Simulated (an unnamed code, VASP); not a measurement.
# Cross-check of Si7Mo4S8O14 (amorphous SiO2 against MoS2, 9.1 A) between VASP and the unnamed code

Wanted: the spread between two codes on one cell, functional and k mesh. Of the first pair: The structure shown is the start of the unnamed-code relaxation below; VASP solves that cell, so the two are compared at the walk's first step.

Method: plane waves, with VASP 6.6.1 beside it; PBE with D3(BJ), in the unnamed code.

### Step 1. Set-up

The cell holds 99 atoms: 12 Mo, 24 S, 21 Si and 42 O. Cell: a = 9.540 Å, b = 11.016 Å, c = 16.196 Å, α = 90.0°, β = 90.0°, γ = 90.0°. It derives from MoS2 (one layer of 2H-MoS2 (a = 3.18 A), 3 x 2 rectangular cells). A slab of one layer of 2H-MoS2 (a = 3.18 A), 3 x 2 rectangular cells. 63 atoms (21 Si, 42 O) packed at random between the slab and its periodic image at 2.2 g/cm^3 (a layer of 9.1 A) and pushed apart as soft spheres. Langevin MD at fixed cell with the MACE-MP-0b2 small potential (Batatia et al., arXiv:2401.00096), steps of 1.5 fs: 0.63 ps at 3200 K with the crystal held, 3200 to 900 K in 1.8 ps with the crystal held, 900 to 300 K in 0.9 ps with its inner planes held; soft walls kept the melt off the sheet. Then all atoms and the cell's height relaxed. The structure's axis is c.

### Step 2. The unnamed code: relaxation, PBE with D3(BJ)

The unnamed code runs on its default PAW (the set named soft_2) files.

The two programs are compared at the cell with which this relaxation starts, whose forces are those of its first step.

input.yaml

```yaml
crystal:
  lattice:
    - [9.54, 0.0, 0.0]
    - [0.0, 11.01584, 0.0]
    - [0.0, 0.0, 16.19639]
  atoms:
    - { symbol: Mo, position: [0.99024, 0.988, 0.15875] }
    - { symbol: S, position: [0.15884, 0.07599, 0.25116] }
    - { symbol: S, position: [0.15432, 0.06989, 0.0595] }
    - { symbol: Mo, position: [0.15669, 0.24005, 0.15239] }
    - { symbol: S, position: [0.99094, 0.32349, 0.24974] }
    - { symbol: S, position: [0.98882, 0.32194, 0.05649] }
    - { symbol: Mo, position: [0.99064, 0.48885, 0.1521] }
    - { symbol: S, position: [0.15924, 0.56973, 0.24772] }
    - { symbol: S, position: [0.15636, 0.57435, 0.05538] }
    - { symbol: Mo, position: [0.15691, 0.73895, 0.15418] }
    - { symbol: S, position: [0.99112, 0.81852, 0.25484] }
    - { symbol: S, position: [0.98997, 0.82464, 0.05971] }
    - { symbol: Mo, position: [0.32425, 0.99001, 0.15454] }
    - { symbol: S, position: [0.48862, 0.07618, 0.25116] }
    - { symbol: S, position: [0.49156, 0.07171, 0.05813] }
    - { symbol: Mo, position: [0.49008, 0.24008, 0.1525] }
    - { symbol: S, position: [0.32298, 0.32335, 0.24782] }
    - { symbol: S, position: [0.32327, 0.32148, 0.05498] }
    - { symbol: Mo, position: [0.32406, 0.48877, 0.15046] }
    - { symbol: S, position: [0.48941, 0.57114, 0.24788] }
    - { symbol: S, position: [0.49111, 0.57374, 0.0552] }
    - { symbol: Mo, position: [0.48945, 0.73879, 0.15301] }
    - { symbol: S, position: [0.32466, 0.82221, 0.24999] }
    - { symbol: S, position: [0.32235, 0.82369, 0.05744] }
    - { symbol: Mo, position: [0.65634, 0.99059, 0.15696] }
    - { symbol: S, position: [0.82328, 0.07541, 0.2531] }
    - { symbol: S, position: [0.82403, 0.07092, 0.06191] }
    - { symbol: Mo, position: [0.82321, 0.24036, 0.15462] }
    - { symbol: S, position: [0.65534, 0.32341, 0.24969] }
    - { symbol: S, position: [0.6582, 0.32187, 0.056] }
[... 63 atom lines left out ...]
    - { symbol: O, position: [0.69067, 0.1645, 0.59235] }
    - { symbol: O, position: [0.03518, 0.64884, 0.44015] }
    - { symbol: O, position: [0.53208, 0.79342, 0.44077] }
    - { symbol: O, position: [0.20603, 0.22284, 0.48339] }
    - { symbol: O, position: [0.47516, 0.16601, 0.4846] }
    - { symbol: O, position: [0.18965, 0.28282, 0.64157] }
kpoints:
  mp_grid: { grid: [1, 1, 1] }
hamiltonian:
  xc: pbe
  dispersion: d3bj
scf:
  occupations: { method: fermi_dirac, width: 0.025 }
output:
  forces: true
relax:
  f_tol: 0.04
  max_steps: 250
  cell: { fix: [a, b, alpha, beta, gamma] }
```

On the command line:

```bash
dft run input.yaml --threads 4 --pin off --max-ram 8192MiB --backend cpu --events-out ev --progress --plain --runs-dir out
```

Numbers of over 12 decimals in the logs are rounded to 6 here.

The log of the run:

```text
Engine: dft, aarch64-unknown-linux-gnu
Pseudopotentials: kind: paw
Pseudopotential: Mo, paw, valence charge 14, recommended cutoff 420 eV (normal), Mo.paw
Pseudopotential: S, paw, valence charge 6, recommended cutoff 420 eV (normal), S.paw
Pseudopotential: Si, paw, valence charge 4, recommended cutoff 420 eV (normal), Si.paw
Pseudopotential: O, paw, valence charge 6, recommended cutoff 420 eV (normal), O.paw
Functional definition: PBE
  parameter kappa = 0.804
  parameter beta = 0.066725
  exchange = pbe_x(kappa = kappa, mu = beta*pi^2/3)
  correlation = pbe_c(beta = beta)
Crystal: 99 atoms, lattice volume = 1702.097 Å³
Basis set: ecut = 420 eV, 33301 PW (Γ), exchange–correlation on 128×150×240 points (8 copies of the dense FFT grid, shifted against one another)
Bands: 423, of which v1, the nominal top of the filled ones, is band 324 counted from 1 (323 counted from 0)
Symmetry: 1 space group operations
Space group: P1 (ITA 1), of the structure as read, at distance tolerance 1.2e-4 Å
k-points: 1
Non-local potential: Mo, projectors of the file, l = 0: 3, l = 1: 2, l = 2: 2, l = 3: 1
Non-local potential: S, projectors of the file, l = 0: 2, l = 1: 2, l = 2: 2
Non-local potential: Si, projectors of the file, l = 0: 2, l = 1: 2, l = 2: 2
Non-local potential: O, projectors of the file, l = 0: 2, l = 1: 2, l = 2: 1
PAW form: soft (Blöchl's): semilocal exchange-correlation on the pseudo side does not see the compensation charge
PAW one-centre angular grid: Mo, 590 points (default); XC on 64 Gauss nodes
PAW one-centre angular grid: S, 110 points (default); XC on 64 Gauss nodes
PAW one-centre angular grid: Si, 110 points (default); XC on 64 Gauss nodes
PAW one-centre angular grid: O, 110 points (default); XC on 64 Gauss nodes
Initial density: superposition of atomic densities (neutral atoms: chi_scale 0, normalization atom), corrected by the library's trained network
Initial wavefunctions: pseudopotential atomic-orbital guess
Functional: x = pbe(κ = 0.804, μ = 0.219515), c = pbe(β = 0.066725)
SCF iter   1: F=—  HF=-118407.041301 eV  |F-HF|=—  |Δ(HF+E_count)|=         —  Δρ=1.09e-2  dr2=7.43e0  ethr=1.77e-3  ⟨swp⟩=6.0  Hψ=1825  notcnv=0  defer=61
preconditioner: auto → Resta (q_TF=auto, 2.323 Å⁻¹)  ε∞=4.1  [insulator: Δε(μ)=0.415 eV  Ē_g=12.025 eV  σ=0.025 eV  W_gap=1.00  n_scr=356 (ndim 8)  ℏωp=21.1 eV  f_vac=0.206  D(μ)=0.05/eV (n_scr^D=0)  ε∞_Penn≈4.1]
SCF iter   2: F=—  HF=-118406.548418 eV  |F-HF|=—  |Δ(HF+E_count)|=   4.93e-1  Δρ=1.06e-2  dr2=1.24e1  ethr=1.15e-3  ⟨swp⟩=2.0  Hψ=538  notcnv=0  defer=71
preconditioner: auto → LDOS  [metal: Δε(μ)=0.007 eV  Ē_g=12.027 eV  σ=0.025 eV  W_gap=0.07  n_scr=356 (ndim 8)  ℏωp=21.1 eV  f_vac=0.206  D(μ)=39.86/eV (n_scr^D=250)  β→1.0]
SCF iter   3: F=—  HF=-118405.745982 eV  |F-HF|=—  |Δ(HF+E_count)|=   8.02e-1  Δρ=4.51e-3  dr2=8.20e-1  ethr=1.15e-3  ⟨swp⟩=2.0  Hψ=503  notcnv=0  defer=74
SCF iter   4: F=—  HF=-118405.653842 eV  |F-HF|=—  |Δ(HF+E_count)|=   9.21e-2  Δρ=2.85e-3  dr2=4.55e-1  ethr=1.27e-4  ⟨swp⟩=3.0  Hψ=611  notcnv=0  defer=78
SCF iter   5: F=—  HF=-118405.624647 eV  |F-HF|=—  |Δ(HF+E_count)|=   2.92e-2  Δρ=1.15e-3  dr2=9.37e-2  ethr=7.02e-5  ⟨swp⟩=2.0  Hψ=505  notcnv=0  defer=78
SCF iter   6: F=—  HF=-118405.620008 eV  |F-HF|=—  |Δ(HF+E_count)|=   4.64e-3  Δρ=7.59e-4  dr2=3.68e-2  ethr=1.45e-5  ⟨swp⟩=2.0  Hψ=401  notcnv=0  defer=78
SCF iter   7: F=—  HF=-118405.616513 eV  |F-HF|=—  |Δ(HF+E_count)|=   3.49e-3  Δρ=4.06e-4  dr2=9.17e-3  ethr=5.68e-6  ⟨swp⟩=2.0  Hψ=581  notcnv=0  defer=78
SCF iter   8: F=—  HF=-118405.616104 eV  |F-HF|=—  |Δ(HF+E_count)|=   4.08e-4  Δρ=2.13e-4  dr2=1.49e-3  ethr=1.41e-6  ⟨swp⟩=2.0  Hψ=395  notcnv=0  defer=78
SCF iter   9: F=—  HF=-118405.616073 eV  |F-HF|=—  |Δ(HF+E_count)|=   3.10e-5  Δρ=9.50e-5  dr2=3.05e-4  ethr=2.29e-7  ⟨swp⟩=2.0  Hψ=441  notcnv=0  defer=78
SCF iter  10: F=—  HF=-118405.616066 eV  |F-HF|=—  |Δ(HF+E_count)|=   7.56e-6  Δρ=4.88e-5  dr2=6.70e-5  ethr=4.70e-8  ⟨swp⟩=2.0  Hψ=584  notcnv=0  defer=78
SCF iter  11: F=—  HF=-118405.615942 eV  |F-HF|=—  |Δ(HF+E_count)|=   1.24e-4  Δρ=1.99e-5  dr2=1.09e-5  ethr=1.03e-8  ⟨swp⟩=2.0  Hψ=659  notcnv=0  defer=78
SCF iter  12: F=—  HF=-118405.615945 eV  |F-HF|=—  |Δ(HF+E_count)|=   3.52e-6  Δρ=1.12e-5  dr2=1.86e-6  ethr=1.68e-9  ⟨swp⟩=2.0  Hψ=584  notcnv=0  defer=78
SCF iter  13: F=—  HF=-118405.615947 eV  |F-HF|=—  |Δ(HF+E_count)|=   1.51e-6  Δρ=5.14e-6  dr2=5.39e-7  ethr=2.87e-10  ⟨swp⟩=3.0  Hψ=595  notcnv=0  defer=78
SCF iter  14: F=-118405.615947 eV  HF=-118405.615947 eV  |F-HF|=1.64e-9  |Δ(HF+E_count)|=   8.64e-8  Δρ=2.23e-6  dr2=8.85e-8  ethr=1.54e-11  ⟨swp⟩=3.0  Hψ=1565  notcnv=0
SCF 1 converged in 14 iterations: F = -118405.615947 eV  dr2 = 8.85e-8
  greatest PAW one-centre occupation: 0.998 electrons in one spin orbital (limit 2), on the Mo atom at site 3 (counted from 0), in its partial waves of l = 0
[...]
max |Σ_I F_I| component: 3.30e-5 eV/Å
--- Stress (GPa, compression-positive) ---
       -1.940200       0.247718      -0.237051
        0.247719      -2.424037       0.184658
       -0.237051       0.184659       0.002658
  P = ⅓ Tr σ = -1.4539 GPa (-14.539 kbar)
--- Relaxed structure (19 steps of the walk, 18 accepted, 2 SCFs on fresh bases) ---
  F+E_penalty+E_count = -118407.53798390 eV   max|allowed force component| = 1.625e-2 eV/Å   (the final SCF, on the basis selected at the relaxed cell)
  cell:  # Å, volume = 1642.9887 Å³
    - [9.54, 0, 0]
    - [0, 11.01584, 0]
    - [0, 0, 15.633945]
  atoms:
    - { symbol: Mo, position: [0.961805, 0.957928, 0.152979] }
    - { symbol: S, position: [0.129518, 0.042814, 0.250025] }
    - { symbol: S, position: [0.127426, 0.038196, 0.051512] }
    - { symbol: Mo, position: [0.127246, 0.207005, 0.148767] }
    - { symbol: S, position: [0.962201, 0.289836, 0.250658] }
    - { symbol: S, position: [0.958768, 0.291181, 0.050922] }
    - { symbol: Mo, position: [0.961126, 0.457490, 0.151529] }
    - { symbol: S, position: [0.130447, 0.537323, 0.250538] }
    - { symbol: S, position: [0.127896, 0.539811, 0.051227] }
    - { symbol: Mo, position: [0.130332, 0.705897, 0.152048] }
    - { symbol: S, position: [0.965451, 0.788931, 0.252101] }
    - { symbol: S, position: [0.960999, 0.789284, 0.054067] }
    - { symbol: Mo, position: [0.294229, 0.956998, 0.151261] }
    - { symbol: S, position: [0.458963, 0.041193, 0.252381] }
    - { symbol: S, position: [0.462197, 0.040065, 0.052858] }
    - { symbol: Mo, position: [0.460183, 0.207784, 0.151742] }
    - { symbol: S, position: [0.291053, 0.289442, 0.249110] }
    - { symbol: S, position: [0.295434, 0.289400, 0.049695] }
    - { symbol: Mo, position: [0.295217, 0.456199, 0.150228] }
    - { symbol: S, position: [0.459992, 0.539653, 0.250741] }
    - { symbol: S, position: [0.462410, 0.539601, 0.050903] }
    - { symbol: Mo, position: [0.461088, 0.706621, 0.151154] }
    - { symbol: S, position: [0.296145, 0.789804, 0.251178] }
    - { symbol: S, position: [0.294463, 0.789953, 0.051211] }
    - { symbol: Mo, position: [0.627378, 0.957310, 0.154090] }
    - { symbol: S, position: [0.795021, 0.041403, 0.252759] }
    - { symbol: S, position: [0.792492, 0.038412, 0.054162] }
    - { symbol: Mo, position: [0.793887, 0.207137, 0.151477] }
    - { symbol: S, position: [0.627336, 0.289751, 0.251615] }
    - { symbol: S, position: [0.627427, 0.289817, 0.051896] }
    - { symbol: Mo, position: [0.627513, 0.456895, 0.152070] }
    - { symbol: S, position: [0.794325, 0.537796, 0.252741] }
    - { symbol: S, position: [0.793832, 0.540911, 0.052644] }
    - { symbol: Mo, position: [0.794714, 0.705757, 0.154129] }
    - { symbol: S, position: [0.626396, 0.788346, 0.251131] }
    - { symbol: S, position: [0.629826, 0.791050, 0.054373] }
    - { symbol: Si, position: [0.599227, 0.103218, 0.533945] }
    - { symbol: Si, position: [0.153242, 0.587332, 0.683402] }
    - { symbol: Si, position: [0.389785, 0.303072, 0.462615] }
    - { symbol: Si, position: [0.255263, 0.971870, 0.854481] }
    - { symbol: Si, position: [0.539512, 0.865720, 0.624998] }
    - { symbol: Si, position: [0.611621, 0.438087, 0.711918] }
    - { symbol: Si, position: [0.036448, 0.164863, 0.816519] }
    - { symbol: Si, position: [0.068603, 0.829654, 0.743029] }
    - { symbol: Si, position: [0.693115, 0.873287, 0.464084] }
    - { symbol: Si, position: [0.875717, 0.999753, 0.822931] }
    - { symbol: Si, position: [0.924676, 0.429137, 0.766175] }
    - { symbol: Si, position: [0.130193, 0.320035, 0.543663] }
    - { symbol: Si, position: [0.811257, 0.302504, 0.589335] }
    - { symbol: Si, position: [0.995161, 0.804955, 0.414137] }
    - { symbol: Si, position: [0.160100, 0.602362, 0.492072] }
    - { symbol: Si, position: [0.834327, 0.745753, 0.629946] }
    - { symbol: Si, position: [0.724573, 0.630167, 0.807520] }
    - { symbol: Si, position: [0.583635, 0.875372, 0.824625] }
    - { symbol: Si, position: [0.698825, 0.543109, 0.544230] }
    - { symbol: Si, position: [0.350749, 0.386166, 0.647078] }
    - { symbol: Si, position: [0.464584, 0.701487, 0.486420] }
    - { symbol: O, position: [0.410255, 0.393818, 0.550173] }
    - { symbol: O, position: [0.302560, 0.515523, 0.691692] }
    - { symbol: O, position: [0.758881, 0.407962, 0.523994] }
    - { symbol: O, position: [0.518207, 1.005773, 0.597571] }
    - { symbol: O, position: [0.970339, 0.826185, 0.652042] }
    - { symbol: O, position: [0.652195, 0.741700, 0.860401] }
    - { symbol: O, position: [0.820939, 0.807582, 0.418379] }
    - { symbol: O, position: [0.443828, 0.759018, 0.583758] }
    - { symbol: O, position: [0.485852, 0.339934, 0.706944] }
    - { symbol: O, position: [0.429625, 0.373632, 0.380733] }
    - { symbol: O, position: [0.146902, 0.652526, 0.590310] }
    - { symbol: O, position: [0.591850, 0.601934, 0.476609] }
    - { symbol: O, position: [0.055421, 0.887591, 0.496611] }
    - { symbol: O, position: [0.608645, 0.531298, 0.632536] }
    - { symbol: O, position: [0.205148, 0.915164, 0.750797] }
    - { symbol: O, position: [0.708049, 0.978001, 0.830718] }
    - { symbol: O, position: [0.437525, 0.931350, 0.857388] }
    - { symbol: O, position: [0.707328, 0.836194, 0.578778] }
    - { symbol: O, position: [0.971120, 0.271233, 0.568212] }
    - { symbol: O, position: [0.694921, 1.019413, 0.468442] }
    - { symbol: O, position: [0.090290, 0.927697, 0.398983] }
    - { symbol: O, position: [0.022670, 0.488753, 0.693371] }
    - { symbol: O, position: [0.859375, 0.534807, 0.828754] }
    - { symbol: O, position: [0.119987, 0.458732, 0.503319] }
[...]
- { symbol: O, position: [0.200768, 0.132238, 0.822181] }
    - { symbol: O, position: [0.556159, 0.843505, 0.723444] }
    - { symbol: O, position: [0.708621, 0.187003, 0.591181] }
    - { symbol: O, position: [0.048661, 0.664427, 0.425811] }
    - { symbol: O, position: [0.538091, 0.821533, 0.438987] }
    - { symbol: O, position: [0.225220, 0.246397, 0.475680] }
    - { symbol: O, position: [0.489170, 0.182578, 0.483915] }
    - { symbol: O, position: [0.207339, 0.306380, 0.639205] }
```

It took 8.5 min on 4 threads of Arm Neoverse V1, shared host; peak memory 2.3 GiB.

### Step 3. VASP: single point, PBE with D3(BJ), start cell, pair 1

The same cell, functional, mesh and smearing now go to VASP, with its own data sets.

Lines of VASP's logs that name or quote its potential files are left out.

INCAR

```
SYSTEM = Si7Mo4S8O14
PREC = Accurate
ENCUT = 520
EDIFF = 1E-06
NELM = 120
ISMEAR = -1
SIGMA = 0.025
LREAL = Auto
ALGO = Normal
GGA = PE
IVDW = 12
NBANDS = 400
LASPH = .TRUE.
LORBIT = 11
LWAVE = .FALSE.
LCHARG = .FALSE.
ISIF = 2
GGA_COMPAT = .FALSE.
EFERMI = MIDGAP
NCORE = 2
```

POSCAR

```
Si7Mo4S8O14
1.0
    9.5400000000      0.0000000000      0.0000000000
    0.0000000000     11.0158400000      0.0000000000
    0.0000000000      0.0000000000     16.1963900000
Mo S Si O
12 24 21 42
Direct
    0.9902410901      0.9879954683      0.1587514255
    0.1566876310      0.2400543218      0.1523919836
    0.9906394130      0.4888506006      0.1521017955
    0.1569077568      0.7389540879      0.1541825061
    0.3242452830      0.9900107482      0.1545406106
    0.4900838574      0.2400815553      0.1524969453
    0.3240566038      0.4887689001      0.1504594542
    0.4894549266      0.7387906869      0.1530094052
    0.6563417191      0.9905917297      0.1569609030
    0.8232075472      0.2403629682      0.1546208754
    0.6569496855      0.4888415228      0.1518795238
    0.8252620545      0.7388905431      0.1556210983
    0.1588364780      0.0759905736      0.2511609068
    0.1543186583      0.0698902671      0.0595009135
    0.9909433962      0.3234887217      0.2497408373
    0.9888155136      0.3219364116      0.0564878964
    0.1592452830      0.5697341283      0.2477218689
    0.1563626834      0.5743456695      0.0553827118
    0.9911215933      0.8185213293      0.2548407392
    0.9899685535      0.8246397914      0.0597108368
    0.4886163522      0.0761812082      0.2511609068
    0.4915618449      0.0717058345      0.0581302377
    0.3229769392      0.3233525541      0.2478206563
    0.3232704403      0.3214825197      0.0549813878
    0.4894129979      0.5711411930      0.2478823985
    0.4911111111      0.5737374544      0.0551974854
    0.3246645702      0.8222069311      0.2499878059
    0.3223480084      0.8236866185      0.0574387255
    0.8232809224      0.0754095920      0.2530996105
    0.8240251572      0.0709160627      0.0619088575
[... 63 atom lines left out ...]
    0.6906708595      0.1644994844      0.5923480479
    0.0351781971      0.6488384000      0.4401474650
    0.5320754717      0.7934211100      0.4407710607
    0.2060272537      0.2228427428      0.4833916694
    0.4751572327      0.1660064053      0.4846018156
    0.1896540881      0.2828200119      0.6415688928
```

KPOINTS

```
Automatic mesh
0
Gamma
1 1 1
0 0 0
```

PAW data sets: Mo_sv, S, Si and O (PBE family, release 64).

On the command line:

```bash
mpirun -np 8 vasp_gam
```

The log of the run:

```text
[banner, memory and clock lines left out]
running    8 mpi-ranks, on    1 nodes
[...]
LDA part: xc-table for (Slater+PW92), standard interpolation
 POSCAR, INCAR and KPOINTS ok, starting setup
[...]
entering main loop
       N       E                     dE             d eps       ncg     rms          rms(c)
DAV:   1     0.685485178546E+04    0.68549E+04   -0.39156E+05   864   0.158E+03
DAV:   2    -0.195939945949E+03   -0.70508E+04   -0.67973E+04   960   0.402E+02
DAV:   3    -0.800956967977E+03   -0.60502E+03   -0.59624E+03   936   0.117E+02
DAV:   4    -0.819048399181E+03   -0.18091E+02   -0.17916E+02   944   0.207E+01
[...]
DAV:  22    -0.735294849379E+03    0.27493E-05   -0.90872E-06   848   0.797E-03    0.807E-03
DAV:  23    -0.735294847446E+03    0.19333E-05   -0.31108E-06   736   0.492E-03    0.497E-03
DAV:  24    -0.735294846469E+03    0.97646E-06   -0.23771E-06   624   0.364E-03
   1 F= -.75625894E+03 E0= -.75624913E+03  d E =-.196104E-01
```

Parts of OUTCAR (step 3):

```text
  FREE ENERGIE OF THE ION-ELECTRON SYSTEM (eV)
  ---------------------------------------------------
  free  energy   TOTEN  =      -756.2589363985 eV

  energy  without entropy=     -756.2393259950  energy(sigma->0) =     -756.24913120

[... 1 further part left out ...]
```

The run ends at a pressure of -0.82 GPa, with forces up to 2.1 eV/Å.

(Continued in part 2 of 2.)

[Lines on the potential files, build, host, timing and source positions are cut from VASP's logs without a mark.]

[Logs are printed without paths, hosts, clocks, repeated set-up lines and the standing remarks that a program may print on its own settings, such as how far it seeks lower states.]

[Hosts, paths, dates, database ids (printed as entryN), source tags and the programs' standing remarks are cut or masked in the printed files.]

[VASP runs that did not converge can be left out without a line of their own.]
